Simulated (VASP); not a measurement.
# LaAs (Fm-3m) in VASP: a series of runs, part 2 of 2

VASP 6.6.1.

### 5 Single point, LDA, non-collinear spin, zero start, spin-orbit coupling

INCAR

```
PREC = Accurate ; ENCUT = 520
EDIFF = 1E-6 ; ISMEAR = 1
SIGMA = 0.05 ; LREAL = False
LASPH = True ; NELM = 150
ALGO = Fast ; ISIF = 2
LWAVE = False ; LCHARG = False
LNONCOLLINEAR = True ; MAGMOM = 0 0 0 0 0 0
LORBIT = 11 ; LSORBIT = True
GGA_COMPAT = False ; LORBMOM = True
LMAXMIX = 6 ; GGA = CA
NBANDS = 28
```

KPOINTS

```
Automatic mesh
0
Gamma
  8 8 8
```

POSCAR

```
LaAs
1.0
    0.0000000000      3.0755000000      3.0755000000
    3.0755000000      0.0000000000      3.0755000000
    3.0755000000      3.0755000000      0.0000000000
La As
1 1
Direct
    0.5000000000      0.5000000000      0.5000000000
    0.0000000000      0.0000000000      0.0000000000
```

Potentials or basis: VASP PAW LDA potentials, release 64 (La, As).

Started as:

```sh
> cat potpaw_LDA.64/La/POTCAR potpaw_LDA.64/As/POTCAR > POTCAR
> mpirun -np 1 vasp_ncl > vasp.out
```

OUTCAR:

```text
PREC = Accurate
   ENCUT = 520
   EDIFF = 1E-6
   ISMEAR = 1
   LREAL = False
   LASPH = True
   NELM = 150
   ISIF = 2
   LNONCOLLINEAR = True
   LORBIT = 11
   LSORBIT = True
   GGA = CA

 ion  position               nearest neighbor table
   1  0.500  0.500  0.500-   2 3.08   2 3.08   2 3.08   2 3.08   2 3.08   2 3.08
   2  0.000  0.000  0.000-   1 3.08   1 3.08   1 3.08   1 3.08   1 3.08   1 3.08

  LATTYP: Found a face centered cubic cell.
 ALAT       =     6.1510000000

  Lattice vectors:

 A1 = (   0.0000000000,   3.0755000000,   3.0755000000)
 A2 = (   3.0755000000,   0.0000000000,   3.0755000000)
 A3 = (   3.0755000000,   3.0755000000,   0.0000000000)

Analysis of symmetry for initial positions (statically):
=====================================================================
 Subroutine PRICEL returns:
 Original cell was already a primitive cell.

 Routine SETGRP: Setting up the symmetry group for a
 face centered cubic supercell.

 Subroutine GETGRP returns: Found 48 space group operations
 (whereof 48 operations were pure point group operations)
 out of a pool of 48 trial point group operations.

The static configuration has the point symmetry O_h .

Analysis of symmetry for dynamics (positions and initial velocities):
=====================================================================
 Subroutine PRICEL returns:
 Original cell was already a primitive cell.

 Routine SETGRP: Setting up the symmetry group for a
 face centered cubic supercell.

 Subroutine GETGRP returns: Found 48 space group operations
 (whereof 48 operations were pure point group operations)
 out of a pool of 48 trial point group operations.

The dynamic configuration has the point symmetry O_h .

Analysis of structural, dynamic, and magnetic symmetry:
=====================================================================
 Subroutine PRICEL returns:
 Original cell was already a primitive cell.

 Routine SETGRP: Setting up the symmetry group for a
 face centered cubic supercell.

 Subroutine GETGRP returns: Found 48 space group operations
 (whereof 48 operations were pure point group operations)
 out of a pool of 48 trial point group operations.

The overall configuration has the point symmetry O_h .

 Subroutine INISYM returns: Found 48 space group operations
 (whereof 48 operations are pure point group operations),
 and found     1 'primitive' translations

----------------------------------------------------------------------------------------

                                     Primitive cell

  volume of cell :      58.1805

  direct lattice vectors                    reciprocal lattice vectors
     0.000000000  3.075500000  3.075500000    -0.162575191  0.162575191  0.162575191
     3.075500000  0.000000000  3.075500000     0.162575191 -0.162575191  0.162575191
[... 896 lines left out ...]
  -------------------------------------------------------------------------------------
  Total       -1.0418025     -1.0418025     -1.0418025      0.0000000      0.0000000      0.0000000
  in kB      -28.6892240    -28.6892240    -28.6892240      0.0000000      0.0000000      0.0000000
  external PRESSURE =     -28.6892240 kB  Pullay stress =       0.0000000 kB

 VOLUME and BASIS-vectors are now :
 -----------------------------------------------------------------------------
  energy-cutoff  :      520.00
  volume of cell :       58.18
      direct lattice vectors                 reciprocal lattice vectors
     0.000000000  3.075500000  3.075500000    -0.162575191  0.162575191  0.162575191
     3.075500000  0.000000000  3.075500000     0.162575191 -0.162575191  0.162575191
     3.075500000  3.075500000  0.000000000     0.162575191  0.162575191 -0.162575191

 POSITION                                       TOTAL-FORCE (eV/Angst)
 -----------------------------------------------------------------------------------
      3.07550      3.07550      3.07550        -0.000000     -0.000000      0.000000
      0.00000      0.00000      0.00000         0.000000      0.000000      0.000000
 -----------------------------------------------------------------------------------
    total drift:                               -0.000000     -0.000000     -0.000000

  FREE ENERGIE OF THE ION-ELECTRON SYSTEM (eV)
  ---------------------------------------------------
  free  energy   TOTEN  =       -14.3491943745 eV

  energy  without entropy=      -14.3489057803  energy(sigma->0) =      -14.34909818

 orbital moment (x)

 # of ion     p       d       f       tot
 ------------------------------------------------
  1         0.000   0.000   0.000   0.000
  2         0.000   0.000   0.000   0.000
 ------------------------------------------------
            0.000   0.000   0.000   0.000

 orbital moment (y)

 # of ion     p       d       f       tot
 ------------------------------------------------
  1         0.000  -0.000  -0.000  -0.000
  2        -0.000  -0.000   0.000  -0.000
 ------------------------------------------------
            0.000  -0.000  -0.000  -0.000

 orbital moment (z)

 # of ion     p       d       f       tot
 ------------------------------------------------
  1         0.000  -0.000   0.000  -0.000
  2         0.000   0.000   0.000   0.000
 ------------------------------------------------
            0.000  -0.000   0.000  -0.000

 Spin-Orbit-Coupling matrix elements

 Ion:    1  E_soc:     -0.6093762
 l=   1
     0.0000000    -0.1000239    -0.1000239
    -0.1000239     0.0000000    -0.1000239
    -0.1000239    -0.1000239     0.0000000
 l=   2
     0.0000000    -0.0001218     0.0000000    -0.0001218    -0.0012495
    -0.0001218     0.0000000    -0.0009371    -0.0001218    -0.0003124
     0.0000000    -0.0009371     0.0000000    -0.0009371     0.0000000
    -0.0001218    -0.0001218    -0.0009371     0.0000000    -0.0003124
    -0.0012495    -0.0003124     0.0000000    -0.0003124     0.0000000
 l=   3
     0.0000000    -0.0000045     0.0000000     0.0000000     0.0000000    -0.0000205    -0.0001481
    -0.0000045     0.0000000    -0.0000076     0.0000000    -0.0000076    -0.0000121    -0.0000045
     0.0000000    -0.0000076     0.0000000    -0.0001041    -0.0000073    -0.0000308     0.0000000
     0.0000000     0.0000000    -0.0001041     0.0000000    -0.0001041     0.0000000     0.0000000
     0.0000000    -0.0000076    -0.0000073    -0.0001041     0.0000000    -0.0000308     0.0000000
    -0.0000205    -0.0000121    -0.0000308     0.0000000    -0.0000308     0.0000000    -0.0000205
    -0.0001481    -0.0000045     0.0000000     0.0000000     0.0000000    -0.0000205     0.0000000

 Ion:    2  E_soc:     -0.0310314
 l=   1
     0.0000000    -0.0051768    -0.0051768
    -0.0051768     0.0000000    -0.0051768
    -0.0051768    -0.0051768     0.0000000
 l=   2
     0.0000000    -0.0000016     0.0000000    -0.0000016     0.0000066
    -0.0000016     0.0000000     0.0000049    -0.0000016     0.0000016
     0.0000000     0.0000049     0.0000000     0.0000049     0.0000000
    -0.0000016    -0.0000016     0.0000049     0.0000000     0.0000016
     0.0000066     0.0000016     0.0000000     0.0000016     0.0000000
 l=   3
     0.0000000     0.0000000     0.0000000     0.0000000     0.0000000     0.0000000     0.0000000
     0.0000000     0.0000000     0.0000000     0.0000000     0.0000000     0.0000000     0.0000000
     0.0000000     0.0000000     0.0000000     0.0000000     0.0000000     0.0000000     0.0000000
     0.0000000     0.0000000     0.0000000     0.0000000     0.0000000     0.0000000     0.0000000
     0.0000000     0.0000000     0.0000000     0.0000000     0.0000000     0.0000000     0.0000000
     0.0000000     0.0000000     0.0000000     0.0000000     0.0000000     0.0000000     0.0000000
     0.0000000     0.0000000     0.0000000     0.0000000     0.0000000     0.0000000     0.0000000

 total charge

# of ion       s       p       d       f       tot
--------------------------------------------------
    1        2.031   5.652   0.682   0.139   8.504
    2        1.225   1.617   0.010   0.000   2.851
--------------------------------------------------
tot          3.256   7.268   0.691   0.139  11.355

 magnetization (x)

# of ion       s       p       d       f       tot
--------------------------------------------------
    1        0.000  -0.000   0.000   0.000   0.000
    2       -0.000   0.000   0.000   0.000   0.000
--------------------------------------------------
tot          0.000   0.000   0.000   0.000   0.000

 magnetization (y)

# of ion       s       p       d       f       tot
--------------------------------------------------
    1       -0.000  -0.000   0.000   0.000   0.000
    2        0.000  -0.000   0.000   0.000   0.000
--------------------------------------------------
tot          0.000  -0.000   0.000   0.000   0.000

 magnetization (z)

# of ion       s       p       d       f       tot
--------------------------------------------------
    1        0.000  -0.000  -0.000   0.000  -0.000
    2       -0.000   0.000  -0.000   0.000  -0.000
--------------------------------------------------
tot         -0.000  -0.000  -0.000   0.000  -0.000
```

Run time: 5 min. Hardware: 1 thread of Intel Xeon Platinum 8488C (Sapphire Rapids), shared host; peak memory 0.33 GiB.

Results:

```
Free energy                                           : -14.3492 eV
Pressure                                              : -2.9 GPa
Net moment                                            : 0.00 μB per cell
Valence electrons inside the program's atomic spheres : La 8.50; As 2.85
```

Moments on the atoms (μB; x, y, z):
```
La  0.00 0.00 0.00
As  0.00 0.00 0.00
```

### 6 Single point, PBE (volume scaled by 0.96)

INCAR

```
SYSTEM = LaAs
ALGO = Fast
EDIFF = 1E-7
ENCUT = 520
GGA = PE
ISIF = 2
ISMEAR = -1
LASPH = .TRUE.
LCHARG = .FALSE.
LREAL = .FALSE.
LWAVE = .FALSE.
NBANDS = 15
NELM = 100
PREC = Accurate
SIGMA = 0.05
```

KPOINTS

```
k-points
0
G
  8 8 8
  0 0 0
```

POSCAR

```
LaAs
1.0
    0.0000000000      3.0339340938      3.0339340938
    3.0339340938      0.0000000000      3.0339340938
    3.0339340938      3.0339340938      0.0000000000
La As
1 1
Direct
    0.5000000000      0.5000000000      0.5000000000
    0.0000000000      0.0000000000      0.0000000000
```

Potentials or basis: VASP PAW PBE potentials, release 64 (La, As).

Started as:

```sh
> cat potpaw_PBE.64/La/POTCAR potpaw_PBE.64/As/POTCAR > POTCAR
> mpirun -np 1 vasp_std > vasp.out
```

It took 67 s on 1 thread of Intel Xeon Platinum 8259CL at 2.50GHz (Skylake/Cascade Lake), shared host; peak memory 0.2 GiB.

It converged, with:

| Item | Value |
| --- | --- |
| Free energy | -12.6547 eV |
| Pressure | 4.5 GPa |
| Band gap on the k mesh | none (metal or under the smearing width) |

Levels at points of the mesh, in eV from the Fermi level:
```
           k point  band 5  band 6  band 7  band 8  band 9  band 10  band 11  band 12
(0.00, 0.00, 0.00)   -9.92    0.16    0.16    0.16    1.70     1.70     1.70     2.56
(0.50, 0.00, 0.00)   -8.45   -3.23   -1.75   -1.75    2.42     2.73     2.73     3.01
(0.50, 0.50, 0.00)   -9.56   -1.03   -0.18   -0.11   -0.11     2.84     2.88     2.96
```

Spin-orbit coupling is left out, which matters for the levels of La.

### 7 Summary

| level | potentials or basis | spin | cell | k mesh | smearing | gap on the mesh (eV) | pressure (GPa) |
| --- | --- | --- | --- | --- | --- | --- | --- |
| PBE | VASP PAW PBE potentials, release 64 (La, As) | off | as given | 5 × 5 × 5 | fermi-dirac 0.03 eV | none | 1.5 |
| r2SCAN | VASP PAW PBE potentials, release 64 (La, As) | off | volume scaled by 1.08 | 8 × 8 × 8 | methfessel-paxton 0.15 eV | 0.18 | -3.4 |
| LDA | VASP PAW LDA potentials, release 64 (La, As) | non-collinear, zero start, SOC | as given | 8 × 8 × 8 | methfessel-paxton 0.05 eV | - | -2.9 |
| PBE | VASP PAW PBE potentials, release 64 (La, As) | off | volume scaled by 0.96 | 8 × 8 × 8 | fermi-dirac 0.05 eV | none | 4.5 |

Alike in all rows: task single point; cutoff (eV) 520.

Caveats: the PAW data sets were made with another functional, which shifts forces and pressure a little (some runs); spin-orbit coupling is left out, which moves the levels of the heavy elements (some runs).

Absolute energies hang on the potentials; compare differences alone.
